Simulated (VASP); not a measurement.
# Rb3NbO8 (I-42m) in VASP: single point with LDA

Aim: the single point of Rb3NbO8 with LDA.

All numbers are computed with VASP 6.6.1; they aren't measurements. Logs are shortened: lines on timing, memory, paths and dates and some standing lists are left out, and cuts for length are marked.

## (1) The cell of the first run

Symmetry: I-42m, No. 121, tetragonal system. The conventional cell has a = 6.927 Å, b = 6.927 Å, c = 7.651 Å, α = 90.00°, β = 90.00°, γ = 90.00°. Within 3.6 Å of Rb (site symmetry -42m) lie 8 O at 2.72 to 2.87 Å. Within 3.6 Å of Rb (site symmetry -4) lie 12 O at 2.72 to 3.24 Å. Within 2.6 Å of Nb (site symmetry -42m) lie 8 O at 1.99 to 2.04 Å. O (site symmetry m) has 1 O at 1.46 Å within 1.9 Å. O (site symmetry m) has 1 O at 1.46 Å within 1.9 Å.

## (2) Single point, LDA

File INCAR:

```
ALGO = Normal
EDIFF = 1E-6
ENCUT = 520
GGA = CA
ISIF = 2
ISMEAR = -1
LASPH = True
LCHARG = False
LREAL = False
LWAVE = False
NBANDS = 56
NELM = 80
PREC = Accurate
SIGMA = 0.01
```

File KPOINTS:

```
k-points
0
Gamma
  5 5 5
```

File POSCAR:

```
Rb3NbO8
1.0
   -3.4635573276      3.4635573276      3.8253094900
    3.4635573276     -3.4635573276      3.8253094900
    3.4635573276      3.4635573276     -3.8253094900
Rb Nb O
3 1 8
Direct
    0.5000000000      0.5000000000      0.0000000000
    0.2500000000      0.7500000000      0.5000000000
    0.7500000000      0.2500000000      0.5000000000
    0.0000000000      0.0000000000      0.0000000000
    0.9464382587      0.6710795253      0.0000000000
    0.3289204747      0.3289204747      0.2753587334
    0.0535617413      0.0535617413      0.7246412666
    0.6710795253      0.9464382587      0.0000000000
    0.7696803140      0.1850545116      0.0000000000
    0.8149454884      0.8149454884      0.5846258024
    0.2303196860      0.2303196860      0.4153741976
    0.1850545116      0.7696803140      0.0000000000
```

Potentials or basis: VASP PAW LDA potentials, release 64 (Rb_sv, Nb_sv, O).

Run with:

```
cat potpaw_LDA.64/Rb_sv/POTCAR potpaw_LDA.64/Nb_sv/POTCAR potpaw_LDA.64/O/POTCAR > POTCAR
mpirun -np 1 vasp_std > vasp.out
```

OUTCAR:

```text
EDIFF = 1E-6
   ENCUT = 520
   GGA = CA
   ISIF = 2
   ISMEAR = -1
   LASPH = True
   LREAL = False
   NELM = 80
   PREC = Accurate

 ion  position               nearest neighbor table
   1  0.500  0.500  0.000-   5 2.72   6 2.72   7 2.72   8 2.72  10 2.87   9 2.87  12 2.87  11 2.87
                             4 3.83   4 3.83   6 3.84   8 3.84   5 3.84   7 3.84   2 3.96   3 3.96
   2  0.250  0.750  0.500-   6 2.72   8 2.72   5 2.72   7 2.72   9 3.03  10 3.03  12 3.03  11 3.03
                            10 3.24  11 3.24  12 3.24   9 3.24   3 3.83   3 3.83   4 3.96   4 3.96
   3  0.750  0.250  0.500-   5 2.72   6 2.72   8 2.72   7 2.72  12 3.03  10 3.03   9 3.03  11 3.03
                             9 3.24  10 3.24  11 3.24  12 3.24   2 3.83   2 3.83   4 3.96   4 3.96
   4  0.000  0.000  0.000-   5 1.99   6 1.99   7 1.99   8 1.99   9 2.04  10 2.04  11 2.04  12 2.04
                             1 3.83   1 3.83   3 3.96   3 3.96   2 3.96   2 3.96   3 3.96   2 3.96
   5  0.946  0.671  0.000-  12 1.46   4 1.99   1 2.72   2 2.72   3 2.72   1 3.84
   6  0.329  0.329  0.275-  11 1.46   4 1.99   1 2.72   2 2.72   3 2.72   1 3.84
   7  0.054  0.054  0.725-  10 1.46   4 1.99   1 2.72   2 2.72   3 2.72   1 3.84
   8  0.671  0.946  0.000-   9 1.46   4 1.99   1 2.72   3 2.72   2 2.72   1 3.84
   9  0.770  0.185  0.000-   8 1.46   4 2.04   1 2.87   2 3.03   3 3.03   3 3.24   2 3.24
  10  0.815  0.815  0.585-   7 1.46   4 2.04   1 2.87   3 3.03   2 3.03   3 3.24   2 3.24
  11  0.230  0.230  0.415-   6 1.46   4 2.04   1 2.87   2 3.03   3 3.03   2 3.24   3 3.24
  12  0.185  0.770  0.000-   5 1.46   4 2.04   1 2.87   3 3.03   2 3.03   2 3.24   3 3.24

  LATTYP: Found a body centered tetragonal cell.
 ALAT       =     6.9271146552
 C/A-ratio  =     1.1044452648

  Lattice vectors:

 A1 = (  -3.4635573276,   3.4635573276,   3.8253094900)
 A2 = (   3.4635573276,  -3.4635573276,   3.8253094900)
 A3 = (   3.4635573276,   3.4635573276,  -3.8253094900)

Analysis of symmetry for initial positions (statically):
=====================================================================
 Subroutine PRICEL returns:
 Original cell was already a primitive cell.

 Routine SETGRP: Setting up the symmetry group for a
 body centered tetragonal supercell.

 Subroutine GETGRP returns: Found  8 space group operations
 (whereof  8 operations were pure point group operations)
 out of a pool of 16 trial point group operations.

The static configuration has the point symmetry D_2d.

Analysis of symmetry for dynamics (positions and initial velocities):
=====================================================================
 Subroutine PRICEL returns:
 Original cell was already a primitive cell.

 Routine SETGRP: Setting up the symmetry group for a
 body centered tetragonal supercell.

 Subroutine GETGRP returns: Found  8 space group operations
 (whereof  8 operations were pure point group operations)
 out of a pool of 16 trial point group operations.

The dynamic configuration has the point symmetry D_2d.

 Subroutine INISYM returns: Found  8 space group operations
 (whereof  8 operations are pure point group operations),
 and found     1 'primitive' translations

----------------------------------------------------------------------------------------

                                     Primitive cell

  volume of cell :     183.5572

  direct lattice vectors                    reciprocal lattice vectors
    -3.463557328  3.463557328  3.825309490     0.000000000  0.144360250  0.130708378
     3.463557328 -3.463557328  3.825309490     0.144360250  0.000000000  0.130708378
     3.463557328  3.463557328 -3.825309490     0.144360250  0.144360250  0.000000000

  length of vectors
     6.214937765  6.214937765  6.214937765     0.194742296  0.194742296  0.204156223

  position of ions in fractional coordinates (direct lattice)
     0.500000000  0.500000000  0.000000000
     0.250000000  0.750000000  0.500000000
     0.750000000  0.250000000  0.500000000
     0.000000000  0.000000000  0.000000000
     0.946438259  0.671079525  0.000000000
     0.328920475  0.328920475  0.275358733
     0.053561741  0.053561741  0.724641267
     0.671079525  0.946438259  0.000000000
     0.769680314  0.185054512  0.000000000
     0.814945488  0.814945488  0.584625802
     0.230319686  0.230319686  0.415374198
     0.185054512  0.769680314  0.000000000

  ion indices of the primitive-cell ions
   primitive index   ion index
                 1           1
                 2           2
                 3           3
                 4           4
                 5           5
                 6           6
                 7           7
                 8           8
                 9           9
                10          10
                11          11
                12          12

----------------------------------------------------------------------------------------

 KPOINTS: k-points

Automatic generation of k-mesh.
 Grid dimensions read from file:
 generate k-points for:    5    5    5

 Generating k-lattice:

  Cartesian coordinates                     Fractional coordinates (reciprocal lattice)
     0.000000000  0.028872050  0.026141676     0.200000000 -0.000000000  0.000000000
     0.028872050  0.000000000  0.026141676    -0.000000000  0.200000000  0.000000000
     0.028872050  0.028872050  0.000000000     0.000000000  0.000000000  0.200000000

  Length of vectors
     0.038948459  0.038948459  0.040831245

  Shift w.r.t. Gamma in fractional coordinates (k-lattice)
     0.000000000  0.000000000  0.000000000

 Subroutine IBZKPT returns following result:
 ===========================================

 Found     18 irreducible k-points:

 Following reciprocal coordinates:
            Coordinates               Weight
  0.000000  0.000000  0.000000      1.000000
  0.200000 -0.000000  0.000000      8.000000
  0.400000 -0.000000  0.000000      8.000000
  0.200000  0.200000  0.000000      8.000000
  0.400000  0.200000  0.000000     16.000000
 -0.400000  0.200000  0.000000     16.000000
[... 10 lines left out ...]
 -0.400000  0.400000  0.400000      4.000000
 -0.400000 -0.400000  0.400000      2.000000
   k-points           NKPTS =     18   k-points in BZ     NKDIM =     18   number of bands    NBANDS=     56
   number of dos      NEDOS =    301   number of ions     NIONS =     12
   total plane-waves  NPLWV = 110592
   dimension x,y,z NGX =    48 NGY =   48 NGZ =   48
   dimension x,y,z NGXF=    96 NGYF=   96 NGZF=   96
   ions per type =               3   1   8
   NGX,Y,Z   is equivalent  to a cutoff of  12.84, 12.84, 12.84 a.u.
   NGXF,Y,Z  is equivalent  to a cutoff of  25.68, 25.68, 25.68 a.u.
 SYSTEM =  unknown system
   PREC   = accura    normal or accurate (medium, high low for compatibility)
   ISTART =      0    job   : 0-new  1-cont  2-samecut
   ICHARG =      2    charge: 1-file 2-atom 10-const
   ISPIN  =      1    spin polarized calculation?
   LNONCOLLINEAR =      F non collinear calculations
   LSORBIT =      F    spin-orbit coupling
   LASPH  =      T    aspherical Exc in radial PAW
   ENCUT  =  520.0 eV  38.22 Ry    6.18 a.u.  11.56 11.56 11.56*2*pi/ulx,y,z
   NELM   =     80;   NELMIN=  2; NELMDL= -5     # of ELM steps
   EDIFF  = 0.1E-05   stopping-criterion for ELM
   LREAL  =      F    real-space projection
   EDIFFG = 0.1E-04   stopping-criterion for IOM
   NSW    =      0    number of steps for IOM
   IBRION =     -1    ionic relax: 0-MD 1-quasi-New 2-CG
   NFREE  =      0    steps in history (QN), initial steepest desc. (CG)
   ISIF   =      2    stress and relaxation
   ISYM   =      2    0-nonsym 1-usesym 2-fastsym
   POTIM  = 0.5000    time-step for ionic-motion
   TEBEG  =    0.0;   TEEND  =   0.0 temperature during run
   PSTRESS=    0.0 pullay stress
   NELECT =      88.0000    total number of electrons
   NUPDOWN=      -1.0000    fix difference up-down
   EMIN   =  10.00;   EMAX   =-10.00  energy-range for DOS
   EFERMI =   0.00;   METHOD = LEGACY
   ISMEAR =    -1;   SIGMA  =   0.01  broadening in eV -4-tet -1-fermi 0-gaus
   EFERMI_NEDOS =   21; number of points for ismear=-14 and -15
   IALGO  =     38    algorithm
   IMIX   =      4    mixing-type and parameters
     AMIX     =   0.40;   BMIX     =  1.00
     AMIX_MAG =   1.60;   BMIX_MAG =  1.00
  volume/ion in A,a.u.               =      15.30       103.23
  Fermi-wavevector in a.u.,A,eV,Ry     =   1.281284  2.421275 22.336518  1.641688
  Thomas-Fermi vector in A             =   2.413662
   LORBIT       =      0    0 simple, 1 ext, 2 COOP (PROOUT), +10 PAW based schemes
   GGA     = CA    functional components
   LHFCALC =     F    Hartree Fock is set to
   AEXX    =    0.0000 exact exchange contribution
   IVDW    =     0    specifies the selected vdW correction
   LEPSILON=     F    determine dielectric tensor
   LRPA    =     F    only Hartree local field effects (RPA)
 non-spin polarized calculation
  energy-cutoff  :      520.00
  volume of cell :      183.56
 maximum number of plane-waves:      5003
 NGX is ok and might be reduce to    48
   NGX = 23   NGY = 23   NGZ = 23

 number of electron      88.0000010 magnetization

 Free energy of the ion-electron system (eV)
  ---------------------------------------------------
  ext. energy  EPLUGINS =         0.00000000
  ---------------------------------------------------
  free energy    TOTEN  =       -77.31129454 eV

  energy without entropy =      -77.31129454  energy(sigma->0) =      -77.31129454

 E-fermi :   1.6112     XC(G=0): -10.1435

 val. band max:        1.3448241612   @ k =  -0.4000   0.4000   0.0000
 cond. band min:       4.1654086243   @ k =  -0.4000  -0.4000   0.4000
 fundamental gap:      2.8205844631
 Fermi energy:         1.6111615032

 k-point     1 :       0.0000    0.0000    0.0000
  band No.  band energies     occupation
      1     -53.3954      2.00000
      2     -30.1129      2.00000
      3     -30.1129      2.00000
      4     -29.7326      2.00000
      5     -23.5576      2.00000
      6     -23.3315      2.00000
[... 1051 lines left out ...]
     55       8.7679      0.00000
     56       9.0884      0.00000

------------------------ aborting loop because EDIFF is reached ----------------------------------------

  FORCE on cell =-STRESS in cart. coord.  units (eV):
  Direction    XX          YY          ZZ          XY          YZ          ZX
  --------------------------------------------------------------------------------------
  -------------------------------------------------------------------------------------
  Total        0.4614753      0.4614753      1.6612108      0.0000000      0.0000000      0.0000000
  in kB        4.0279836      4.0279836     14.4998662      0.0000000      0.0000000      0.0000000
  external PRESSURE =       7.5186111 kB  Pullay stress =       0.0000000 kB

 VOLUME and BASIS-vectors are now :
 -----------------------------------------------------------------------------
  energy-cutoff  :      520.00
  volume of cell :      183.56
      direct lattice vectors                 reciprocal lattice vectors
    -3.463557328  3.463557328  3.825309490     0.000000000  0.144360250  0.130708378
     3.463557328 -3.463557328  3.825309490     0.144360250  0.000000000  0.130708378
     3.463557328  3.463557328 -3.825309490     0.144360250  0.144360250  0.000000000

 POSITION                                       TOTAL-FORCE (eV/Angst)
 -----------------------------------------------------------------------------------
      0.00000      0.00000      3.82531         0.000000     -0.000000     -0.000000
      3.46356      0.00000      1.91265         0.000000     -0.000000      0.000000
      0.00000      3.46356      1.91265         0.000000     -0.000000     -0.000000
      0.00000      0.00000      0.00000         0.000000     -0.000000     -0.000000
     -0.95372      0.95372      6.18751         0.096898     -0.096898     -0.330211
      0.95372      0.95372      1.46311        -0.096898     -0.096898      0.330211
      2.50984      2.50984     -2.36220         0.096898      0.096898      0.330211
      0.95372     -0.95372      6.18751        -0.096898      0.096898     -0.330211
     -2.02488      2.02488      3.65216         0.135162     -0.135162      0.303998
      2.02488      2.02488      3.99846        -0.135162     -0.135162     -0.303998
      1.43867      1.43867      0.17315         0.135162      0.135162     -0.303998
      2.02488     -2.02488      3.65216        -0.135162      0.135162      0.303998
 -----------------------------------------------------------------------------------
    total drift:                               -0.000001     -0.000001      0.000001

  FREE ENERGIE OF THE ION-ELECTRON SYSTEM (eV)
  ---------------------------------------------------
  free  energy   TOTEN  =       -77.3112945389 eV

  energy  without entropy=      -77.3112945389  energy(sigma->0) =      -77.31129454
```

It took 2.8 min on 1 thread of Intel Xeon Platinum 8488C (Sapphire Rapids), shared host; peak memory 0.35 GiB.

Results:

| Property | Result |
| --- | --- |
| Free energy | -77.3113 eV |
| Pressure | 0.8 GPa |
| Largest force | 0.359 eV/Å |
| Band gap on the k mesh | 2.82 eV (least direct gap 2.99 eV) |

Forces on the atoms (eV/Å):
```
Rb   0.000  0.000  0.000
Rb   0.000  0.000  0.000
Rb   0.000  0.000  0.000
Nb   0.000  0.000  0.000
O    0.097 -0.097 -0.330
O   -0.097 -0.097  0.330
O    0.097  0.097  0.330
O   -0.097  0.097 -0.330
O    0.135 -0.135  0.304
O   -0.135 -0.135 -0.304
O    0.135  0.135 -0.304
O   -0.135  0.135  0.304
```
